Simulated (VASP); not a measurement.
# BaTlO3 in VASP: further runs, part 3 of 3

VASP 6.6.1.

**5. Single point, PBEsol**

This run uses another cell than the first one.

The input, INCAR:

```
SYSTEM = BaTlO3
ALGO = Normal
EDIFF = 1E-6
ENCUT = 520
GGA = PS
ISIF = 2
ISMEAR = -1
LASPH = .TRUE.
LCHARG = .FALSE.
LREAL = .FALSE.
LWAVE = .FALSE.
NBANDS = 28
NELM = 80
PREC = Accurate
SIGMA = 0.1
```

The input, KPOINTS:

```
k-points
0
G
  4 4 4
  0 0 0
```

The input, POSCAR:

```
BaTlO3
1.0
    4.3502420000      0.0000000000      0.0000000000
    0.0000000000      4.3502420000      0.0000000000
    0.0000000000      0.0000000000      9.3502420000
Ba Tl O
1 1 3
Direct
    0.0000000000      0.0000000000      0.0000000000
    0.5000000000      0.5000000000      0.2326272411
    0.5000000000      0.5000000000      0.0000000000
    0.5000000000      0.0000000000      0.2326272411
    0.0000000000      0.5000000000      0.2326272411
```

Potentials or basis: VASP PAW PBE potentials, release 64 (Ba_sv, Tl_d, O).

Launch:

```bash
$ cat potpaw_PBE.64/Ba_sv/POTCAR potpaw_PBE.64/Tl_d/POTCAR potpaw_PBE.64/O/POTCAR > POTCAR
$ mpirun -np 1 vasp_std > vasp.out
```

OUTCAR:

```text
SYSTEM = BaTlO3
   EDIFF = 1E-6
   ENCUT = 520
   GGA = PS
   ISIF = 2
   ISMEAR = -1
   LASPH = .TRUE.
   LREAL = .FALSE.
   NELM = 80
   PREC = Accurate

 ion  position               nearest neighbor table
   1  0.000  0.000  0.000-   3 3.08   3 3.08   3 3.08   3 3.08   5 3.08   5 3.08   4 3.08   4 3.08
                             2 3.77   2 3.77   2 3.77   2 3.77
   2  0.500  0.500  0.233-   4 2.18   5 2.18   4 2.18   5 2.18   3 2.18   1 3.77   1 3.77   1 3.77
                             1 3.77
   3  0.500  0.500  0.000-   2 2.18   1 3.08   1 3.08   1 3.08   1 3.08
   4  0.500  0.000  0.233-   2 2.18   2 2.18   1 3.08   1 3.08
   5  0.000  0.500  0.233-   2 2.18   2 2.18   1 3.08   1 3.08

  LATTYP: Found a simple tetragonal cell.
 ALAT       =     4.3502420000
 C/A-ratio  =     2.1493613459

  Lattice vectors:

 A1 = (   4.3502420000,   0.0000000000,   0.0000000000)
 A2 = (   0.0000000000,   4.3502420000,   0.0000000000)
 A3 = (   0.0000000000,   0.0000000000,   9.3502420000)

Analysis of symmetry for initial positions (statically):
=====================================================================
 Subroutine PRICEL returns:
[... 172 lines left out ...]
 cond. band min:      -1.2956679234   @ k =   0.5000   0.2500   0.0000
 fundamental gap:      0.0690975633
 Fermi energy:        -1.3111319988

 k-point     1 :       0.0000    0.0000    0.0000
  band No.  band energies     occupation
      1     -27.7907      2.00000
      2     -17.9293      2.00000
      3     -17.4634      2.00000
      4     -16.6696      2.00000
      5     -12.9510      2.00000
      6     -12.7611      2.00000
[... 547 lines left out ...]
     27       6.6768      0.00000
     28       6.7113      0.00000

------------------------ aborting loop because EDIFF is reached ----------------------------------------

  FORCE on cell =-STRESS in cart. coord.  units (eV):
  Direction    XX          YY          ZZ          XY          YZ          ZX
  --------------------------------------------------------------------------------------
  -------------------------------------------------------------------------------------
  Total       -5.4909627     -5.4909627     -2.1859978      0.0000000      0.0000000      0.0000000
  in kB      -49.7175122    -49.7175122    -19.7929545      0.0000000      0.0000000      0.0000000
  external PRESSURE =     -39.7426596 kB  Pullay stress =       0.0000000 kB

 VOLUME and BASIS-vectors are now :
 -----------------------------------------------------------------------------
  energy-cutoff  :      520.00
  volume of cell :      176.95
      direct lattice vectors                 reciprocal lattice vectors
     4.350242000  0.000000000  0.000000000     0.229872269  0.000000000  0.000000000
     0.000000000  4.350242000  0.000000000     0.000000000  0.229872269  0.000000000
     0.000000000  0.000000000  9.350242000     0.000000000  0.000000000  0.106949104

 POSITION                                       TOTAL-FORCE (eV/Angst)
 -----------------------------------------------------------------------------------
      0.00000      0.00000      0.00000         0.000000      0.000000      1.830063
      2.17512      2.17512      2.17512         0.000000     -0.000000      0.593301
      2.17512      2.17512      0.00000         0.000000      0.000000     -0.983883
      2.17512      0.00000      2.17512         0.000000      0.000000     -0.719740
      0.00000      2.17512      2.17512         0.000000     -0.000000     -0.719740
 -----------------------------------------------------------------------------------
    total drift:                                0.000000     -0.000000     -0.000878

  FREE ENERGIE OF THE ION-ELECTRON SYSTEM (eV)
  ---------------------------------------------------
  free  energy   TOTEN  =       -24.9457566261 eV

  energy  without entropy=      -24.7687556775  energy(sigma->0) =      -24.85725615
```

stdout:

```text
POSCAR found type information on POSCAR BaTlO
 POSCAR found :  3 types and       5 ions
 scaLAPACK will be used
 -----------------------------------------------------------------------------
|                                                                             |
|                                                                             |
|     You enforced a specific xc type in the INCAR file but a different       |
|     I HOPE YOU KNOW WHAT YOU ARE DOING!                                     |
|                                                                             |
 -----------------------------------------------------------------------------

 LDA part: xc-table for (Slater+PW92), standard interpolation
 POSCAR, INCAR and KPOINTS ok, starting setup
 FFT: planning ... GRIDC
 FFT: planning ... GRID_SOFT
 FFT: planning ... GRID
 WAVECAR not read
 entering main loop
```

Run time: 53 s. Hardware: 1 thread of Intel Xeon 6975P-C (Granite Rapids), shared host; peak memory 0.3 GiB.

Results:

```yaml
Free_energy: -24.9458 eV
Largest_force: 1.830 eV/Å
Band_gap_on_the_k_mesh: zero (an odd number of electrons rules out a gap without spin polarisation)
```

Forces in eV/Å, atoms in the order of the input:
```
Ba   0.000  0.000  1.830
Tl   0.000  0.000  0.593
O    0.000  0.000 -0.984
O    0.000  0.000 -0.720
O    0.000  0.000 -0.720
```

Levels at points of the mesh, in eV from the Fermi level:
| k point | band 18 | band 19 | band 20 | band 21 | band 22 | band 23 | band 24 | band 25 |
| --- | --- | --- | --- | --- | --- | --- | --- | --- |
| (0.00, 0.00, 0.00) | -0.59 | -0.59 | -0.32 | -0.32 | 0.92 | 3.44 | 4.03 | 4.72 |
| (0.50, 0.00, 0.00) | -0.80 | -0.53 | -0.25 | -0.08 | 3.88 | 4.46 | 4.61 | 5.56 |
| (0.50, 0.50, 0.00) | -0.26 | -0.26 | 0.17 | 0.93 | 4.65 | 4.65 | 4.86 | 5.31 |
| (0.00, 0.00, 0.50) | -0.59 | -0.59 | -0.32 | -0.32 | 0.98 | 3.27 | 4.04 | 4.76 |
| (0.50, 0.00, 0.50) | -0.80 | -0.53 | -0.25 | -0.08 | 3.90 | 4.50 | 4.51 | 5.52 |
| (0.50, 0.50, 0.50) | -0.25 | -0.25 | 0.17 | 0.93 | 4.60 | 4.60 | 4.78 | 5.38 |

Caveat: the k points lie up to 0.36 Å⁻¹ apart, too coarse for converged energies and pressures of a metal; there is no dipole correction, which matters where the two faces differ; the PAW data sets were made with another functional, which shifts forces and pressure a little; spin-orbit coupling is left out, which moves the levels of the heavy elements; an odd number of electrons without spin polarisation forces a metal; a magnetic or distorted state may lie lower.

**6. Overview**

| cell | gap on the mesh (eV) | largest force (eV/Å) |
| --- | --- | --- |
| a = 4.350, b = 4.350, c = 5.350 Å, 5 atoms | none | 0.85 |
| a = 4.350, b = 4.350, c = 6.350 Å, 5 atoms | none | 1.24 |
| a = 4.350, b = 4.350, c = 7.350 Å, 5 atoms | none | 1.58 |
| a = 4.350, b = 4.350, c = 9.350 Å, 5 atoms | none | 1.83 |

Alike in all rows: task single point; level PBEsol; potentials or basis VASP PAW PBE potentials, release 64 (Ba_sv, Tl_d, O); no spin polarisation; k mesh 4 × 4 × 4; cutoff (eV) 520; smearing fermi-dirac 0.1 eV.

Caveats: all runs use coarse meshes; the PAW data sets were made with another functional, which shifts forces and pressure a little; spin-orbit coupling is left out, which moves the levels of the heavy elements; an odd number of electrons without spin polarisation forces a metal; a magnetic or distorted state may lie lower; there is no dipole correction, which matters where the two faces differ (at least some runs).

Absolute energies hang on the potentials; compare differences alone.

The gap in the log of VASP goes by the Fermi energy; the results here count the filled bands.